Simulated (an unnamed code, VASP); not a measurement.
# AlCo: VASP beside the unnamed code, part 2 of 2

Aim: how closely do two programs agree when they are given the same cell, functional and k mesh? The structure shown is the end of the unnamed-code relaxation below.

VASP 6.6.1 and the unnamed code.

So far: The structure; the unnamed code: relaxation, PBEsol; VASP: single point, PBEsol, pair 1; Comparison; VASP: single point, PBEsol, pair 2.

### Step 6. VASP: single point, PBEsol, pair 2 (continued)

Level of this step: PBEsol, no spin polarisation; plane waves and PAW (Al, Co) (VASP).

Numbers of over 12 decimals in the logs are rounded to 6 here.

OUTCAR, selected parts (step 6):

```text
  Total        0.0180001      0.0180001      1.6683073      0.0000000     -0.0000000      0.0000000
  in kB        1.3056693      1.3056693    121.0139111      0.0000000     -0.0000000      0.0000000
  external PRESSURE =      41.2084166 kB  Pullay stress =       0.0000000 kB

 POSITION                                       TOTAL-FORCE (eV/Angst)
 -----------------------------------------------------------------------------------
      0.00000      0.00000      0.00000         0.000000      0.000000      0.000000
      1.42763      1.42763      1.35466         0.000000      0.000000      0.000000
 -----------------------------------------------------------------------------------
    total drift:                                0.000000     -0.000000     -0.000000

  FREE ENERGIE OF THE ION-ELECTRON SYSTEM (eV)
  ---------------------------------------------------
  free  energy   TOTEN  =       -13.0481513416 eV

  energy  without entropy=      -13.0469309032  energy(sigma->0) =      -13.04774453

[... 1 part as in an earlier step ...]

[... 2 further parts left out ...]
[key lines of the parts left out:]
E-fermi :  11.0450
```

The run ends at a pressure of 4.12 GPa.

### Step 7. Comparison

What differs besides the data sets and the points named for the pairs above, as far as they apply: the data sets hold 20 valence electrons in the unnamed code (on its PAW soft_1 files) and 12 in VASP. Total energies have different zeros and are not compared.

The two programs side by side:

| quantity | unnamed code | VASP | difference |
| --- | --- | --- | --- |
| pressure (GPa) | 4.00 | 4.12 | -0.13 |

### Step 8. The unnamed code: relaxation, PBEsol

This run makes the geometry at which the two programs are then compared. The cell compared in this pair holds 22.39 Å³, against 22.09 Å³ for the pair before.

The structure compared here is the end of the unnamed-code relaxation.

input.yaml reads:

```yaml
crystal:
  lattice:
    - [2.8222089274, 0.0, 0.0]
    - [0.0, 2.8222089274, 0.0]
    - [0.0, 0.0, 2.7939868382]
  atoms:
    - { symbol: Al, position: [0.0, 0.0, 0.0] }
    - { symbol: Co, position: [0.5, 0.5, 0.5] }
kpoints:
  mp_grid: { grid: [16, 16, 16] }
hamiltonian:
  xc: pbesol
  pseudopotentials: { kind: paw, paw: { folder: soft_1 }, xc_functional: pbe }
scf:
  occupations: { method: methfessel_paxton, width: 0.2 }
output:
  forces: true
  stress: true
  eigenvalues: true
relax:
  adjacent_minimum: "off"
  f_tol: 0.001
  max_steps: 60
  cell: { stress_tol: 0.01, fix: [c, angles] }
```

Run with:

```console
$ dft run input.yaml --threads 4 --pin off --max-ram 10240MiB --backend cpu --events-out ev --progress --plain --runs-dir out
```

Output:

```text
[...]
Crystal: 2 atoms, lattice volume = 22.254 Å³
Basis set: ecut = 420 eV, 461 PW (Γ), exchange–correlation on 40×40×40 points (8 copies of the dense FFT grid, shifted against one another)
Bands: 14, of which v1, the nominal top of the filled ones, is band 10 counted from 1 (9 counted from 0)
Symmetry: 16 space group operations
[...]
k-points: 405 of 4096
[...]
k-point 404: bands = [... 6 lower, 10.8268, 14.6796, 14.7309, 17.2413, 17.2413, 17.2916, 19.3654, 20.3803]
--- Relaxed structure (3 steps of the walk, 3 accepted, 1 SCFs on fresh bases) ---
[...]
cell:  # Å, volume = 22.3869 Å³
    - [2.830638, 0, 0.0]
    - [0, 2.830638, 0.0]
    - [0.0, 0.0, 2.7939868382]
  atoms:
    - { symbol: Al, position: [0, 0, 0.0] }
    - { symbol: Co, position: [0.500000, 0.500000, 0.5] }
[key lines of the parts left out:]
SCF converged after 5 iterations
Free energy (F): -5618.776232 eV
Fermi energy:    14.929607 eV
P = ⅓ Tr σ = 0.8316 GPa (8.316 kbar)
```

Wall time 7.7 s (4 threads of Arm Neoverse V1, shared host); peak memory 0.44 GiB.

### Step 9. VASP: single point, PBEsol, pair 3

The same cell, functional, mesh and smearing now go to VASP, with its own data sets.

INCAR reads:

```
SYSTEM = AlCo
PREC = Accurate
ENCUT = 600
EDIFF = 1E-06
NELM = 120
ISMEAR = 1
SIGMA = 0.2
LREAL = .FALSE.
ALGO = Normal
GGA = PS
NBANDS = 12
LASPH = .TRUE.
LORBIT = 11
LWAVE = .FALSE.
LCHARG = .FALSE.
ISIF = 2
GGA_COMPAT = .FALSE.
KPAR = 2
```

POSCAR reads:

```
AlCo
1.0
    2.8306383192      0.0000000000      0.0000000000
    0.0000000000      2.8306383192      0.0000000000
    0.0000000000      0.0000000000      2.7939868382
Al Co
1 1
Direct
    0.0000000000      0.0000000000      0.0000000000
    0.5000000000      0.5000000000      0.5000000000
```

KPOINTS reads:

```
Automatic mesh
0
Gamma
16 16 16
0 0 0
```

Potentials, in the order of the species: Al and Co (PBE family, release 64).

Run with:

```console
$ mpirun -np 2 vasp_std
```

Output:

```text
[... set-up lines as in an earlier step ...]
 entering main loop
       N       E                     dE             d eps       ncg     rms          rms(c)
DAV:   1     0.400569508675E+02    0.40057E+02   -0.58776E+03  9776   0.119E+03
DAV:   2    -0.132071712016E+02   -0.53264E+02   -0.49046E+02  9948   0.194E+02
DAV:   3    -0.149741906693E+02   -0.17670E+01   -0.17497E+01 11744   0.416E+01
DAV:   4    -0.150016768958E+02   -0.27486E-01   -0.27476E-01 10912   0.466E+00
[...]
DAV:  10    -0.130784995841E+02    0.51583E-03   -0.46024E-04 11192   0.179E-01    0.145E-01
DAV:  11    -0.130784770219E+02    0.22562E-04   -0.23052E-05 12048   0.416E-02    0.928E-03
DAV:  12    -0.130784763105E+02    0.71131E-06   -0.22319E-06  8860   0.164E-02
   1 F= -.13078476E+02 E0= -.13078921E+02  d E =0.133527E-02
```

From OUTCAR (step 9):

```text
  Total        0.0175347      0.0175347      0.3605406      0.0000000     -0.0000000      0.0000000
  in kB        1.2549163      1.2549163     25.8030826      0.0000000     -0.0000000      0.0000000
  external PRESSURE =       9.4376384 kB  Pullay stress =       0.0000000 kB

 POSITION                                       TOTAL-FORCE (eV/Angst)
 -----------------------------------------------------------------------------------
      0.00000      0.00000      0.00000         0.000000      0.000000      0.000000
      1.41532      1.41532      1.39699         0.000000      0.000000      0.000000
 -----------------------------------------------------------------------------------
    total drift:                                0.000000     -0.000000     -0.000000

  FREE ENERGIE OF THE ION-ELECTRON SYSTEM (eV)
  ---------------------------------------------------
  free  energy   TOTEN  =       -13.0784763105 eV

  energy  without entropy=      -13.0798115794  energy(sigma->0) =      -13.07892140

[... 1 part as in an earlier step ...]

[... 2 further parts left out ...]
[key lines of the parts left out:]
E-fermi :  10.9037
```

The run ends at a pressure of 0.94 GPa.

### Step 10. Comparison

What differs besides the data sets and the points named for the pairs above, as far as they apply: the data sets hold 20 valence electrons in the unnamed code (on its PAW soft_1 files) and 12 in VASP. Total energies have different zeros and are not compared.

Compared:

| quantity | unnamed code | VASP | difference |
| --- | --- | --- | --- |
| pressure (GPa) | 0.83 | 0.94 | -0.11 |

### Step 11. Outcome

```
difference in pressure (single point, PBEsol, pair 1) : -0.12 GPa
difference in pressure (single point, PBEsol, pair 2) : -0.13 GPa
difference in pressure (single point, PBEsol, pair 3) : -0.11 GPa
```

**Reading.** The difference in pressure is -0.13 GPa (single point, PBEsol, pair 2), within the 1 GPa picked in this series as the mark of a large difference. The data sets hold unlike numbers of valence electrons (20 in the unnamed code and 12 in VASP), so part of the differences may come from the potentials. 5 further pairs of this series are not shown here. Such differences can come from data sets, numerical settings and the points named under the comparisons, not from the functional's error against experiment.

[Lines on the potential files, build, host, timing and source positions are cut from VASP's logs without a mark.]

[Logs are printed without paths, hosts, clocks, repeated set-up lines and the standing remarks that a program may print on its own settings, such as how far it seeks lower states.]

[Hosts, paths, dates, database ids (printed as entryN), source tags and the programs' standing remarks are cut or masked in the printed files.]

[VASP runs that did not converge can be left out without a line of their own.]
